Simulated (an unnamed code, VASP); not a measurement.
## LaSF in two plane-wave programs

Wanted: the spread between two codes on one cell, functional and k mesh.

Calculated with the unnamed code; plane waves, with VASP 6.6.1 beside it; single point at LDA.

### Step 1. Starting point

It takes space group P4/nmm (No. 129, tetragonal). The conventional cell has a = 4.044 Å, b = 4.044 Å, c = 7.004 Å, α = 90.00°, β = 90.00°, γ = 90.00°. Nearest to La lie 4 F at 2.59 Å and 5 S at 2.94 to 2.98 Å. Nearest to S lie 5 La at 2.94 to 2.98 Å. F has 4 La at 2.59 Å nearest. Farther neighbours and most contacts between anions are not listed.

As a file:

```
La S F
1.0
     4.04380    0.00000    0.00000
     0.00000    4.04380    0.00000
     0.00000    0.00000    7.00410
La S F
2 2 2
Direct
  0.00000 0.50000 0.76995
  0.50000 0.00000 0.23005
  0.00000 0.50000 0.34960
  0.50000 0.00000 0.65040
  0.50000 0.50000 0.00000
  0.00000 0.00000 0.00000
```

### Step 2. VASP: single point, LDA

With cell and atoms fixed, the geometry can't cause a difference; cores, projectors, grids and the points listed under the comparison can.

Lines of VASP's logs that name or quote its potential files are left out.

Input file INCAR:

```
SYSTEM = LaSF
PREC = Accurate
ENCUT = 520
EDIFF = 1E-07
NELM = 100
ISMEAR = 0
SIGMA = 0.01
LREAL = .FALSE.
ALGO = Normal
GGA = CA
NBANDS = 30
LASPH = .TRUE.
LORBIT = 11
LWAVE = .FALSE.
LCHARG = .FALSE.
KPAR = 2
```

Input file POSCAR:

```
LaSF
1.0
    4.0438000000      0.0000000000      0.0000000000
    0.0000000000      4.0438000000      0.0000000000
    0.0000000000      0.0000000000      7.0041000000
La S F
2 2 2
Direct
    0.0000000000      0.5000000000      0.7699500000
    0.5000000000      0.0000000000      0.2300500000
    0.0000000000      0.5000000000      0.3496000000
    0.5000000000      0.0000000000      0.6504000000
    0.5000000000      0.5000000000      0.0000000000
    0.0000000000      0.0000000000      0.0000000000
```

Input file KPOINTS:

```
Automatic mesh
0
Gamma
5 5 3
0 0 0
```

PAW data sets: La, S and F (PBE family, release 64).

Launch:

```
mpirun -np 2 vasp_std
```

Numbers of over 12 decimals in the logs are rounded to 6 here.

Output:

```text
[banner, memory and clock lines left out]
running    2 mpi-ranks, on    1 nodes
 distrk:  each k-point on    1 cores,    2 groups
 distr:  one band on    1 cores,    1 groups

 POSCAR found type information on POSCAR LaS F
 POSCAR found :  3 types and       6 ions
|                                                                             |
|               ----> ADVICE to this user running VASP <----                  |
|                                                                             |
|     You enforced a specific xc type in the INCAR file but a different       |
|     [... a line on the potential file left out ...]
|     I HOPE YOU KNOW WHAT YOU ARE DOING!                                     |
|                                                                             |

 LDA part: xc-table for (Slater(with rela. corr.)+CA(PZ))
 , standard interpolation
 POSCAR, INCAR and KPOINTS ok, starting setup
 FFT: planning ... GRIDC
 FFT: planning ... GRID_SOFT
 FFT: planning ... GRID
 WAVECAR not read
 entering main loop
       N       E                     dE             d eps       ncg     rms          rms(c)
DAV:   1     0.548779902316E+03    0.54878E+03   -0.18821E+04   736   0.231E+03
DAV:   2     0.118717909336E+03   -0.43006E+03   -0.41071E+03   936   0.379E+02
DAV:   3    -0.184008960599E+02   -0.13712E+03   -0.13340E+03  1204   0.207E+02
DAV:   4    -0.444063850680E+02   -0.26005E+02   -0.25719E+02  1304   0.871E+01
DAV:   5    -0.456421075067E+02   -0.12357E+01   -0.12339E+01  1120   0.205E+01    0.783E+00
DAV:   6    -0.444269536556E+02    0.12152E+01   -0.91750E+00  1256   0.185E+01    0.433E+00
DAV:   7    -0.444444389600E+02   -0.17485E-01   -0.98709E-01  1240   0.654E+00    0.261E+00
DAV:   8    -0.444260722332E+02    0.18367E-01   -0.11135E-01  1360   0.326E+00    0.577E-01
DAV:   9    -0.444249972112E+02    0.10750E-02   -0.97726E-03  1280   0.587E-01    0.152E-01
DAV:  10    -0.444249463031E+02    0.50908E-04   -0.17952E-03  1368   0.343E-01    0.570E-02
DAV:  11    -0.444249809026E+02   -0.34600E-04   -0.14686E-04  1216   0.660E-02    0.251E-02
DAV:  12    -0.444249875787E+02   -0.66760E-05   -0.25792E-05  1336   0.374E-02    0.502E-03
DAV:  13    -0.444249875943E+02   -0.15625E-07   -0.31259E-06  1128   0.117E-02    0.262E-03
DAV:  14    -0.444249875778E+02    0.16545E-07   -0.22621E-07   736   0.535E-03
   1 F= -.44424988E+02 E0= -.44424988E+02  d E =-.141181E-22
```

OUTCAR, selected parts (step 2):

```text
ion  position               nearest neighbor table
   1  0.000  0.500  0.770-   5 2.59   6 2.59   6 2.59   5 2.59   3 2.94   4 2.98   4 2.98   4 2.98
                             4 2.98
   2  0.500  0.000  0.230-   5 2.59   6 2.59   5 2.59   6 2.59   4 2.94   3 2.98   3 2.98   3 2.98
                             3 2.98
   3  0.000  0.500  0.350-   1 2.94   2 2.98   2 2.98   2 2.98   2 2.98
   4  0.500  0.000  0.650-   2 2.94   1 2.98   1 2.98   1 2.98   1 2.98
   5  0.500  0.500  0.000-   1 2.59   2 2.59   2 2.59   1 2.59
   6  0.000  0.000  0.000-   1 2.59   2 2.59   1 2.59   2 2.59

  LATTYP: Found a simple tetragonal cell.
 ALAT       =     4.0438000000
 C/A-ratio  =     1.7320589544

 Subroutine GETGRP returns: Found 16 space group operations
 (whereof  8 operations were pure point group operations)

The static configuration has the point symmetry D_2d.
 The point group associated with its full space group is D_4h.

 Found     12 irreducible k-points:

   k-points           NKPTS =     12   k-points in BZ     NKDIM =     12   number of bands    NBANDS=     30

   dimension x,y,z NGX =    30 NGY =   30 NGZ =   54
   dimension x,y,z NGXF=    60 NGYF=   60 NGZF=  108

   ENCUT  =  520.0 eV  38.22 Ry    6.18 a.u.   7.52  7.52 13.02*2*pi/ulx,y,z

   NELECT =      48.0000    total number of electrons

 k-points in reciprocal lattice and weights: Automatic mesh
   0.00000000  0.00000000  0.00000000       0.013
   0.20000000  0.00000000  0.00000000       0.053
   0.40000000  0.00000000  0.00000000       0.053
   0.20000000  0.20000000  0.00000000       0.053
   0.40000000  0.20000000  0.00000000       0.107
   0.40000000  0.40000000  0.00000000       0.053
   0.00000000  0.00000000  0.33333333       0.027
   0.20000000  0.00000000  0.33333333       0.107
   0.40000000  0.00000000  0.33333333       0.107
   0.20000000  0.20000000  0.33333333       0.107
   0.40000000  0.20000000  0.33333333       0.213
   0.40000000  0.40000000  0.33333333       0.107

 average (electrostatic) potential at core
       1 -96.7094       2 -96.7094       3 -83.4157       4 -83.4157       5 -73.2190
       6 -73.2190

 E-fermi :   6.0770

 k-point     1 :       0.0000    0.0000    0.0000
  band No.  band energies     occupation
    ...
     20       4.7610      2.00000
     21       4.7610      2.00000
     22       5.9709      2.00000
     23       5.9709      2.00000
     24       6.0113      2.00000
     25       7.3374      0.00000
     26       8.6475      0.00000
     27       9.1850      0.00000
     28       9.1852      0.00000
     29       9.1956      0.00000
    ...

 k-point     2 :       0.2000    0.0000    0.0000
  band No.  band energies     occupation
    ...
     20       4.3258      2.00000
     21       4.5548      2.00000
     22       5.1310      2.00000
     23       5.3994      2.00000
     24       5.9076      2.00000
     25       8.1423      0.00000
     26       8.8553      0.00000
     27       9.2274      0.00000
     28       9.2378      0.00000
     29       9.2613      0.00000
    ...

 k-point     3 :       0.4000    0.0000    0.0000
  band No.  band energies     occupation
    ...
     20       4.0216      2.00000
     21       4.3392      2.00000
     22       4.6203      2.00000
     23       4.7227      2.00000
     24       5.4346      2.00000
     25       8.9886      0.00000
     26       9.0441      0.00000
     27       9.3225      0.00000
     28       9.3321      0.00000
     29       9.3427      0.00000
    ...

  Total       -4.1488049     -4.1488049     -4.4118824      0.0000000     -0.0000000      0.0000000
  in kB      -58.0365941    -58.0365941    -61.7167193      0.0000000     -0.0000000      0.0000000
  external PRESSURE =     -59.2633025 kB  Pullay stress =       0.0000000 kB

  energy-cutoff  :      520.00
  volume of cell :      114.53
      direct lattice vectors                 reciprocal lattice vectors
     4.043800000  0.000000000  0.000000000     0.247292151  0.000000000  0.000000000
     0.000000000  4.043800000  0.000000000     0.000000000  0.247292151  0.000000000
     0.000000000  0.000000000  7.004100000     0.000000000  0.000000000  0.142773518

 POSITION                                       TOTAL-FORCE (eV/Angst)
 -----------------------------------------------------------------------------------
      0.00000      2.02190      5.39281         0.000000      0.000000      0.163461
      2.02190      0.00000      1.61129        -0.000000     -0.000000     -0.163461
      0.00000      2.02190      2.44863         0.000000     -0.000000     -0.016588
      2.02190      0.00000      4.55547        -0.000000     -0.000000      0.016588
      2.02190      2.02190      0.00000         0.000000      0.000000     -0.000000
      0.00000      0.00000      0.00000         0.000000     -0.000000     -0.000000
 -----------------------------------------------------------------------------------
    total drift:                                0.000000      0.000000     -0.000000

  FREE ENERGIE OF THE ION-ELECTRON SYSTEM (eV)
  ---------------------------------------------------
  free  energy   TOTEN  =       -44.4249875778 eV

  energy  without entropy=      -44.4249875778  energy(sigma->0) =      -44.42498758

 total charge
# of ion       s       p       d       f       tot
--------------------------------------------------
    1        2.033   5.659   0.538   0.180   8.410
    2        2.033   5.659   0.538   0.180   8.410
    3        1.314   2.420   0.000   0.000   3.734
    4        1.314   2.420   0.000   0.000   3.734
    5        1.728   4.332   0.000   0.000   6.060
    6        1.728   4.332   0.000   0.000   6.060
--------------------------------------------------
tot         10.150  24.822   1.076   0.360  36.408

[... 3 further parts left out ...]
```

The gap is read on the k-mesh alone, so it is an upper bound where the band edges lie off the mesh. The PAW data sets were made with PBE, though LDA sets exist; this is a small mismatch.

### Step 3. The unnamed code: single point, LDA

The unnamed code runs on its default PAW (the set named soft_2) files.

The same cell, functional (in two slightly different forms), mesh and smearing now go to the unnamed code, which takes its cutoff from its data sets.

Input file input.yaml:

```yaml
crystal:
  lattice:
    - [4.0438, 0.0, 0.0]
    - [0.0, 4.0438, 0.0]
    - [0.0, 0.0, 7.0041]
  atoms:
    - { symbol: La, position: [0.0, 0.5, 0.76995] }
    - { symbol: La, position: [0.5, 0.0, 0.23005] }
    - { symbol: S, position: [0.0, 0.5, 0.3496] }
    - { symbol: S, position: [0.5, 0.0, 0.6504] }
    - { symbol: F, position: [0.5, 0.5, 0.0] }
    - { symbol: F, position: [0.0, 0.0, 0.0] }
hamiltonian:
  xc: lda
  pseudopotentials: { kind: paw }
kpoints:
  mp_grid: { grid: [5, 5, 3] }
scf:
  occupations: { method: gaussian, width: 0.01 }
  n_extra_bands: 5
output:
  forces: true
  stress: true
  eigenvalues: true
  write_density: true
  write_potential: true
  elf: true
  volumetric_format: npy
```

Launch:

```
dft run input.yaml --threads 4 --pin off --max-ram 9216MiB --backend cpu --events-out ev --progress --plain --runs-dir out
```

Output:

```text
scf.n_extra_bands = 5 over 24 filled bands (N_el = 48.0): the run solves 29 bands
Engine: dft, aarch64-unknown-linux-gnu
Pseudopotentials: kind: paw
Pseudopotential: La, paw, valence charge 11, recommended cutoff 420 eV (normal), La.paw
Pseudopotential: S, paw, valence charge 6, recommended cutoff 420 eV (normal), S.paw
Pseudopotential: F, paw, valence charge 7, recommended cutoff 420 eV (normal), F.paw
Functional definition: SPW92
  exchange = slater_x
  correlation = pw_c
Crystal: 6 atoms, lattice volume = 114.533 Å³
Basis set: ecut = 420 eV, 2255 PW (Γ)
Bands: 29, of which v1, the nominal top of the filled ones, is band 24 counted from 1 (23 counted from 0)
Symmetry: 16 space group operations
Space group: P4/nmm (ITA 129), of the structure as read, at distance tolerance 4.9e-5 Å
k-points: 12 of 75
Non-local potential: La, projectors of the file, l = 0: 3, l = 1: 2, l = 2: 2, l = 3: 3
Non-local potential: S, projectors of the file, l = 0: 2, l = 1: 2, l = 2: 2
Non-local potential: F, projectors of the file, l = 0: 2, l = 1: 2, l = 2: 1
PAW form: soft (Blöchl's): semilocal exchange-correlation on the pseudo side does not see the compensation charge
PAW frozen core: La, regenerated for the run's functional, and the local potential with it (the file was generated under x = pbe(κ = 0.804, μ = 0.219515), c = pbe(β = 0.066725))
PAW frozen core: S, regenerated for the run's functional, and the local potential with it (the file was generated under x = pbe(κ = 0.804, μ = 0.219515), c = pbe(β = 0.066725))
PAW frozen core: F, regenerated for the run's functional, and the local potential with it (the file was generated under x = pbe(κ = 0.804, μ = 0.219515), c = pbe(β = 0.066725))
PAW one-centre angular grid: La, 590 points (default); XC on 64 Gauss nodes
PAW one-centre angular grid: S, 110 points (default); XC on 64 Gauss nodes
PAW one-centre angular grid: F, 110 points (default); XC on 64 Gauss nodes
Initial density: superposition of atomic densities (neutral atoms: chi_scale 0, normalization atom), corrected by the library's trained network
Initial wavefunctions: pseudopotential atomic-orbital guess
Functional: x = slater, c = lda
SCF iter   1: F=—  HF=-15492.329465 eV  |F-HF|=—  |Δ(HF+E_count)|=         —  Δρ=1.34e-2  dr2=1.68e-1  ethr=1.77e-3  ⟨swp⟩=6.5  Hψ=1664  notcnv=0
preconditioner: auto → Resta (q_TF=auto, 2.360 Å⁻¹)  ε∞=5.5  [insulator: Δε(μ)=1.215 eV  Ē_g=10.320 eV  σ=0.010 eV  W_gap=1.00  n_scr=20 (ndim 8)  ℏωp=21.9 eV  f_vac=0.000  D(μ)=0.00/eV (n_scr^D=0)  ε∞_Penn≈5.5]
SCF iter   2: F=—  HF=-15492.290530 eV  |F-HF|=—  |Δ(HF+E_count)|=   3.89e-2  Δρ=4.47e-3  dr2=1.25e-2  ethr=3.50e-4  ⟨swp⟩=3.9  Hψ=829  notcnv=0  defer=8
SCF iter   3: F=—  HF=-15492.288463 eV  |F-HF|=—  |Δ(HF+E_count)|=   2.07e-3  Δρ=1.93e-3  dr2=3.03e-3  ethr=2.61e-5  ⟨swp⟩=3.3  Hψ=707  notcnv=0  defer=8
SCF iter   4: F=—  HF=-15492.288168 eV  |F-HF|=—  |Δ(HF+E_count)|=   2.95e-4  Δρ=8.94e-4  dr2=9.66e-4  ethr=6.30e-6  ⟨swp⟩=3.1  Hψ=605  notcnv=0  defer=8
SCF iter   5: F=—  HF=-15492.288015 eV  |F-HF|=—  |Δ(HF+E_count)|=   1.53e-4  Δρ=1.77e-4  dr2=4.79e-5  ethr=2.01e-6  ⟨swp⟩=2.9  Hψ=488  notcnv=0  defer=8
SCF iter   6: F=—  HF=-15492.288008 eV  |F-HF|=—  |Δ(HF+E_count)|=   7.24e-6  Δρ=1.98e-5  dr2=9.00e-7  ethr=9.99e-8  ⟨swp⟩=2.6  Hψ=577  notcnv=0  defer=8
SCF iter   7: F=-15492.288008 eV  HF=-15492.288008 eV  |F-HF|=9.59e-9  |Δ(HF+E_count)|=   1.79e-7  Δρ=3.31e-6  dr2=2.23e-8  ethr=2.08e-10  ⟨swp⟩=16.9  Hψ=2963  notcnv=0
SCF 1 converged in 7 iterations: F = -15492.288008 eV  dr2 = 2.23e-8
  greatest PAW one-centre occupation: 0.974 electrons in one spin orbital (limit 2), on the La atom at site 1 (counted from 0), in its partial waves of l = 0
SCF converged after 7 iterations
Free energy (F): -15492.288008 eV
Harris-Foulkes:  -15492.288008 eV  (|F-HF|=9.59e-9)
Internal energy: -15492.288008 eV  (E = F + TS)
E sigma→0 (E₀):  -15492.288008 eV
Fermi energy:    9.573262 eV
--- Per-component energies (eV) ---
  E_band       = -91.718744
  E_kinetic    = 1006.632989
  E_local      = -2140.020641  (includes V_loc(G=0)·N_el)
  E_nonlocal   = 409.931158
  E_hartree    = 793.391986
  E_xc         = -626.697272
  E_vxc        = -674.141409  (∫ρ·V_xc dr)
  E_paw        = -12001.556141  (= ΣΔE_a)
  E_vpaw       = -280.906789  (= ΣTr[D̂ρ^β])
  E_aug_tail   = 0.004065  (compensation charges beyond the density's cutoff)
  E_ewald      = -2935.152482
  E_core_change = 1.178331  (= ΣΔE_core)
  E_smearing   = -0.000000  (= −TS)
  E_closure    = 0.000000  (closes the sum)
  Σ components = -15492.288008   (vs F -15492.288008, Δ=0.00e0)
--- Forces (eV/Å), atoms counted from 1 ---
  atom   1  La     0.00000000     0.00000000     0.16351737
  atom   2  La     0.00000000     0.00000000    -0.16351737
  atom   3  S      0.00000000     0.00000000    -0.01556189
  atom   4  S      0.00000000     0.00000000     0.01556189
  atom   5  F     -0.00000000     0.00000000     0.00000000
  atom   6  F     -0.00000000     0.00000000    -0.00000000
  max |Σ_I F_I| component: 3.82e-17 eV/Å
--- Stress (GPa, compression-positive) ---
       -5.821129       0.000000       0.000000
        0.000000      -5.821129       0.000000
        0.000000       0.000000      -6.177881
  P = ⅓ Tr σ = -5.9400 GPa (-59.400 kbar)
--- Band table (eV; the first three rows and the last of 12) ---
  k-point 0: bands = [... 20 lower, 7.6598, 8.8633, 8.8633, 8.9066, 10.2400, 11.4993, 11.9692, 11.9692, ... 1 higher]
  k-point 1: bands = [... 20 lower, 7.7423, 8.3786, 8.7889, 8.7889, 10.5371, 11.1871, 11.9763, 11.9763, ... 1 higher]
  k-point 2: bands = [... 20 lower, 7.4557, 8.0256, 8.2973, 8.8030, 11.0197, 11.6843, 12.0095, 12.0290, ... 1 higher]
  k-point 11: bands = [... 20 lower, 7.8420, 7.8714, 8.1026, 8.4143, 11.8755, 11.8853, 11.9742, 12.0074, ... 1 higher]
```

Run time: 2.5 s. Hardware: 4 threads of Arm Neoverse N1, shared host; peak memory 0.41 GiB.

The run ends at a pressure of -5.94 GPa, with forces up to 0.16 eV/Å.

### Step 4. Side by side

Known differences besides the potentials themselves: the two LDA forms differ slightly; the cutoff is 420 eV in the unnamed code and 520 eV in VASP; the unnamed code makes its cores anew for this functional, VASP keeps those of its PBE data sets; VASP's log shows a relativistic correction to its local exchange, the unnamed code's none. Total energies have different zeros and are not compared.

Compared:

```tsv
quantity	unnamed code	VASP	difference
pressure (GPa)	-5.94	-5.93	-0.01
pressure without the unnamed code's Pulay correction (GPa)	-6.23	-5.93	-0.31
gap on the k mesh (eV)	1.333	1.326	+0.007
```

Forces (eV/Å; atoms numbered as in POSCAR):

```tsv
atom	unnamed code x, y, z	VASP x, y, z
La1	0.000, 0.000, 0.164	0.000, 0.000, 0.163
La2	0.000, 0.000, -0.164	0.000, 0.000, -0.163
S3	0.000, 0.000, -0.016	0.000, 0.000, -0.017
S4	0.000, 0.000, 0.016	0.000, 0.000, 0.017
F5	0.000, 0.000, 0.000	0.000, 0.000, 0.000
F6	0.000, 0.000, 0.000	0.000, 0.000, 0.000
```

The forces differ by 0.3 meV/Å r.m.s., which is 0.6 % of the r.m.s. force of 0.05 eV/Å (both taken over all components). A gap on the mesh is an upper bound, since the band edges may lie between its points. The unnamed code's pressure holds a Pulay correction of 0.29 GPa; VASP's holds none.

### Step 5. Summary of results

```yaml
r_m_s_force_difference_single_point_lda: 0.34 meV/Å
```

In words: The r.m.s. force difference is 0.34 meV/Å (single point, LDA), within the 12 meV/Å picked in this series as the mark of a large difference. How closely two codes agree says nothing of how well the functional describes the real material.

[Lines on the potential files, build, host, timing and source positions are cut from VASP's logs without a mark.]

[Logs are printed without paths, hosts, clocks, repeated set-up lines and the standing remarks that a program may print on its own settings, such as how far it seeks lower states.]

[Hosts, paths, dates, database ids (printed as entryN), source tags and the programs' standing remarks are cut or masked in the printed files.]

[VASP's PBE data sets in a run with another functional are called a small mismatch above; for pressures it isn't always small: they can move by 1 GPa and more.]
